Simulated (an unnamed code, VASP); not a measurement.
**PW in two plane-wave programs**

Aim: how closely do two programs agree when they are given the same cell, functional and k mesh? The two relaxations start from unlike cells of this crystal (the structure described is the unnamed code's start), so only their ends are compared.

Method: plane waves, with VASP 6.6.1 beside it; PBEsol with D3(BJ), in the unnamed code.

### 1. Starting point

The structure is orthorhombic, space group Pnma (No. 62). Conventional cell: a = 5.717 Å, b = 3.238 Å, c = 6.219 Å, α = 90.00°, β = 90.00°, γ = 90.00°. Nearest to P lie 5 W at 2.36 to 2.51 Å. Nearest to W lie 5 P at 2.36 to 2.51 Å. Farther neighbours are not listed.

Structure file:

```cif
data_structure
_symmetry_space_group_name_H-M 'P 1'
_symmetry_Int_Tables_number 1
_cell_length_a 5.7170
_cell_length_b 3.2380
_cell_length_c 6.2190
_cell_angle_alpha 90.000
_cell_angle_beta 90.000
_cell_angle_gamma 90.000
_cell_volume 115.12
loop_
_atom_site_label
_atom_site_type_symbol
_atom_site_fract_x
_atom_site_fract_y
_atom_site_fract_z
_atom_site_occupancy
P1 P 0.80000 0.75000 0.62000 1
P2 P 0.20000 0.25000 0.38000 1
P3 P 0.70000 0.25000 0.12000 1
P4 P 0.30000 0.75000 0.88000 1
W5 W 0.00000 0.75000 0.17500 1
W6 W 0.00000 0.25000 0.82500 1
W7 W 0.50000 0.25000 0.67500 1
W8 W 0.50000 0.75000 0.32500 1
```

### 2. VASP: relaxation of cell and atoms, PBEsol with D3(BJ)

The relaxed volume is the usual yardstick between codes: in a stiff, nearly cubic crystal its relative difference is about their pressure difference at one cell divided by the bulk modulus.

Lines of VASP's logs that name or quote its potential files are left out.

Input file INCAR:

```
SYSTEM = PW
PREC = Accurate
ENCUT = 600
EDIFF = 1E-07
NELM = 120
ISMEAR = 0
SIGMA = 0.1
LREAL = .FALSE.
ALGO = Normal
GGA = PS
IVDW = 12
NBANDS = 30
LASPH = .TRUE.
LORBIT = 11
LWAVE = .FALSE.
LCHARG = .FALSE.
ISIF = 3
IBRION = 2
NSW = 80
EDIFFG = -0.005
GGA_COMPAT = .FALSE.
NELMIN = 4
KPAR = 2
```

Input file POSCAR:

```
PW
1.0
    5.6310585499      0.0000000000      0.0000000000
    0.0000000000      3.1774310934      0.0000000000
    0.0000000000      0.0000000000      6.1948975683
P W
4 4
Direct
    0.8206982016      0.7500000000      0.5631480657
    0.1793017984      0.2500000000      0.4368519343
    0.6793017984      0.2500000000      0.0631480657
    0.3206982016      0.7500000000      0.9368519343
    0.9867478778      0.7500000000      0.1880512797
    0.0132521222      0.2500000000      0.8119487203
    0.5132521222      0.2500000000      0.6880512797
    0.4867478778      0.7500000000      0.3119487203
```

Input file KPOINTS:

```
Automatic mesh
0
Gamma
6 10 6
0 0 0
```

The projector-augmented-wave data sets are P and W (PBE family, release 64).

Started as:

```console
> mpirun -np 2 vasp_std
```

Numbers of over 12 decimals in the logs are rounded to 6 here.

The log of the run:

```text
[banner, memory and clock lines left out]
running    2 mpi-ranks, on    1 nodes
 distrk:  each k-point on    1 cores,    2 groups
 distr:  one band on    1 cores,    1 groups

 POSCAR found type information on POSCAR P W
 POSCAR found :  2 types and       8 ions
|                                                                             |
|               ----> ADVICE to this user running VASP <----                  |
|                                                                             |
|     You enforced a specific xc type in the INCAR file but a different       |
|     [... a line on the potential file left out ...]
|     I HOPE YOU KNOW WHAT YOU ARE DOING!                                     |
|                                                                             |

 LDA part: xc-table for (Slater+PW92), standard interpolation
 POSCAR, INCAR and KPOINTS ok, starting setup
 FFT: planning ... GRIDC
 FFT: planning ... GRID_SOFT
 FFT: planning ... GRID
 WAVECAR not read
 entering main loop
       N       E                     dE             d eps       ncg     rms          rms(c)
DAV:   1     0.198468220992E+03    0.19847E+03   -0.21442E+04  5760   0.149E+03
DAV:   2    -0.640344081616E+02   -0.26250E+03   -0.25071E+03  6798   0.331E+02
DAV:   3    -0.849860715132E+02   -0.20952E+02   -0.20078E+02  8176   0.741E+01
DAV:   4    -0.855770539548E+02   -0.59098E+00   -0.58204E+00  7768   0.128E+01
DAV:   5    -0.855909954121E+02   -0.13941E-01   -0.13895E-01  7638   0.185E+00    0.543E+01
DAV:   6    -0.827173526597E+02    0.28736E+01   -0.94969E+00  8496   0.128E+01    0.245E+01
DAV:   7    -0.822354923372E+02    0.48186E+00   -0.10184E+00  7132   0.491E+00    0.775E+00
DAV:   8    -0.822031156790E+02    0.32377E-01   -0.15351E-01  7838   0.199E+00    0.775E-01
DAV:   9    -0.821988695327E+02    0.42461E-02   -0.10153E-02  7070   0.498E-01    0.515E-01
DAV:  10    -0.821985179689E+02    0.35156E-03   -0.52724E-03  7778   0.330E-01    0.148E-01
DAV:  11    -0.821984579077E+02    0.60061E-04   -0.66414E-04  7416   0.120E-01    0.770E-02
DAV:  12    -0.821984637257E+02   -0.58180E-05   -0.68445E-05  6918   0.397E-02    0.513E-02
DAV:  13    -0.821984575299E+02    0.61958E-05   -0.25167E-05  6820   0.240E-02    0.726E-03
DAV:  14    -0.821984573330E+02    0.19694E-06   -0.34776E-06  7876   0.914E-03    0.461E-03
DAV:  15    -0.821984572433E+02    0.89699E-07   -0.36872E-07  6448   0.289E-03
   1 F= -.87147876E+02 E0= -.87139450E+02  d E =-.871479E+02
 curvature:   0.00 expect dE= 0.000E+00 dE for cont linesearch  0.000E+00
 trial: gam= 0.00000 g(F)=  0.525E-05 g(S)=  0.137E-04 ort = 0.000E+00 (trialstep = 0.100E+01)
 search vector abs. value=  0.189E-04
 bond charge predicted
       N       E                     dE             d eps       ncg     rms          rms(c)
DAV:   1    -0.821969887235E+02    0.14686E-02   -0.75975E-04  6318   0.141E-01    0.401E-02
DAV:   2    -0.821969852582E+02    0.34653E-05   -0.21864E-05  7752   0.255E-02    0.270E-02
DAV:   3    -0.821969847395E+02    0.51875E-06   -0.66985E-06  7228   0.125E-02    0.288E-03
DAV:   4    -0.821969847447E+02   -0.52314E-08   -0.64583E-07  6866   0.486E-03
   2 F= -.87147881E+02 E0= -.87139484E+02  d E =-.430554E-05
 trial-energy change:   -0.000004  1 .order   -0.000002   -0.000019    0.000016
 step:   0.6523(harm=  0.5434)  dis= 0.00014  next Energy=   -87.147883 (dE=-0.696E-05)
 bond charge predicted
       N       E                     dE             d eps       ncg     rms          rms(c)
DAV:   1    -0.821975023846E+02   -0.51765E-03   -0.91650E-05  6192   0.491E-02    0.143E-02
DAV:   2    -0.821975015013E+02    0.88328E-06   -0.27497E-06  7696   0.901E-03    0.978E-03
DAV:   3    -0.821975008467E+02    0.65459E-06   -0.90133E-07  6918   0.454E-03    0.951E-04
DAV:   4    -0.821975008333E+02    0.13479E-07   -0.90794E-08  3990   0.190E-03
   3 F= -.87147883E+02 E0= -.87139476E+02  d E =-.679758E-05
 curvature:  -0.26 expect dE=-0.522E-05 dE for cont linesearch -0.165E-06
 trial: gam= 0.00000 g(F)=  0.313E-05 g(S)=  0.172E-04 ort =-0.349E-05 (trialstep = 0.866E+00)
 search vector abs. value=  0.204E-04
 reached required accuracy - stopping structural energy minimisation
```

Parts of OUTCAR (step 2):

```text
ion  position               nearest neighbor table
   1  0.821  0.750  0.563-   8 2.44   6 2.46   6 2.46   7 2.47   7 2.47   5 2.50   2 2.69   2 2.69

  LATTYP: Found a simple orthorhombic cell.
 ALAT       =     3.1774310934
 B/A-ratio  =     1.7722047731
 C/A-ratio  =     1.9496559913

 Subroutine GETGRP returns: Found  8 space group operations
 (whereof  2 operations were pure point group operations)

The static configuration has the point symmetry S_2 .
 The point group associated with its full space group is D_2h.

 Found     96 irreducible k-points:

   k-points           NKPTS =     96   k-points in BZ     NKDIM =     96   number of bands    NBANDS=     30

   dimension x,y,z NGX =    48 NGY =   28 NGZ =   50
   dimension x,y,z NGXF=    96 NGYF=   56 NGZF=  100

   ENCUT  =  600.0 eV  44.10 Ry    6.64 a.u.  11.25  6.35 12.37*2*pi/ulx,y,z

   NELECT =      44.0000    total number of electrons

 k-points in reciprocal lattice and weights: Automatic mesh
   0.00000000  0.00000000  0.00000000       0.003
   0.16666667  0.00000000  0.00000000       0.006
   0.33333333  0.00000000  0.00000000       0.006
   0.50000000  0.00000000  0.00000000       0.003
   0.00000000  0.10000000  0.00000000       0.006
   0.16666667  0.10000000  0.00000000       0.011
   0.33333333  0.10000000  0.00000000       0.011
   0.50000000  0.10000000  0.00000000       0.006
   0.00000000  0.20000000  0.00000000       0.006
[...]
0.33333333  0.50000000  0.50000000       0.006
   0.50000000  0.50000000  0.50000000       0.003

 Edisp (eV)   -4.95090

 average (electrostatic) potential at core
       1 -79.4507       2 -79.4507       3 -79.4507       4 -79.4507       5 -35.5419
       6 -35.5419       7 -35.5419       8 -35.5419

 E-fermi :   9.9038

 k-point     1 :       0.0000    0.0000    0.0000
  band No.  band energies     occupation
    ...
     19       8.6986      2.00000
     20       8.8847      2.00000
     21       9.0275      2.00000
     22       9.1011      2.00000
     23       9.4939      2.00000
     24      10.4805      0.00000
     25      10.9541      0.00000
     26      11.0424      0.00000
     27      11.3067      0.00000
     28      11.7923      0.00000
    ...

 k-point     2 :       0.1667    0.0000    0.0000
  band No.  band energies     occupation
    ...
     19       8.6723      2.00000
     20       8.6797      2.00000
     21       8.6923      2.00000
     22       9.5271      2.00000
     23       9.8829      1.23290
     24      10.5534      0.00000
     25      10.7174      0.00000
     26      11.0850      0.00000
     27      11.3652      0.00000
     28      11.8595      0.00000
    ...

 k-point     3 :       0.3333    0.0000    0.0000
  band No.  band energies     occupation
    ...
     18       8.0002      2.00000
     19       8.4459      2.00000
     20       8.5551      2.00000
     21       8.9836      2.00000
     22       9.8201      1.76365
     23      10.0506      0.03794
     24      10.6694      0.00000
     25      11.0697      0.00000
     26      11.4202      0.00000
     27      11.5219      0.00000
    ...

 Edisp (eV)   -4.95038

  Total       0.02923     0.03660     0.02576     0.00000     0.00000     0.00000
  in kB       0.42256     0.52921     0.37238     0.00000     0.00000     0.00000
  external pressure =        0.44 kB  Pullay stress =        0.00 kB

  energy-cutoff  :      600.00
  volume of cell :      110.82
      direct lattice vectors                 reciprocal lattice vectors
     5.630576794  0.000000000  0.000000000     0.177601698 -0.000000000  0.000000000
     0.000000000  3.177597040  0.000000000    -0.000000000  0.314703214  0.000000000
     0.000000000  0.000000000  6.193915757     0.000000000  0.000000000  0.161448757

 POSITION                                       TOTAL-FORCE (eV/Angst)
 -----------------------------------------------------------------------------------
      4.62097      2.38320      3.48823         0.000609      0.000000      0.003593
      1.00961      0.79440      2.70568        -0.000609     -0.000000     -0.003593
      3.82490      0.79440      0.39127        -0.000609     -0.000000      0.003593
      1.80568      2.38320      5.80264         0.000609      0.000000     -0.003593
      5.55593      2.38320      1.16470        -0.001228     -0.000000     -0.001191
      0.07464      0.79440      5.02922         0.001228      0.000000      0.001191
      2.88993      0.79440      4.26166         0.001228      0.000000     -0.001191
      2.74065      2.38320      1.93226        -0.001228     -0.000000      0.001191
 -----------------------------------------------------------------------------------
    total drift:                                0.000000     -0.000000      0.000000

  FREE ENERGIE OF THE ION-ELECTRON SYSTEM (eV)
  ---------------------------------------------------
  free  energy   TOTEN  =       -87.1478831056 eV

  energy  without entropy=      -87.1310695504  energy(sigma->0) =      -87.13947633

 reached required accuracy - stopping structural energy minimisation

 total charge
# of ion       s       p       d       tot
------------------------------------------
    1        0.999   1.508   0.000   2.508
    2        0.999   1.508   0.000   2.508
    3        0.999   1.508   0.000   2.508
    4        0.999   1.508   0.000   2.508
    5        0.589   0.735   4.474   5.798
    6        0.589   0.735   4.474   5.798
    7        0.589   0.735   4.474   5.798
    8        0.589   0.735   4.474   5.798
--------------------------------------------------
tot          6.353   8.972  17.897  33.222

[... 3 further parts left out ...]
```

(Part 1 of 2 ends here.)

[Lines on the potential files, build, host, timing and source positions are cut from VASP's logs without a mark.]

[Logs are printed without paths, hosts, clocks, repeated set-up lines and the standing remarks that a program may print on its own settings, such as how far it seeks lower states.]

[Hosts, paths, dates, database ids (printed as entryN), source tags and the programs' standing remarks are cut or masked in the printed files.]

[VASP runs that did not converge can be left out without a line of their own.]
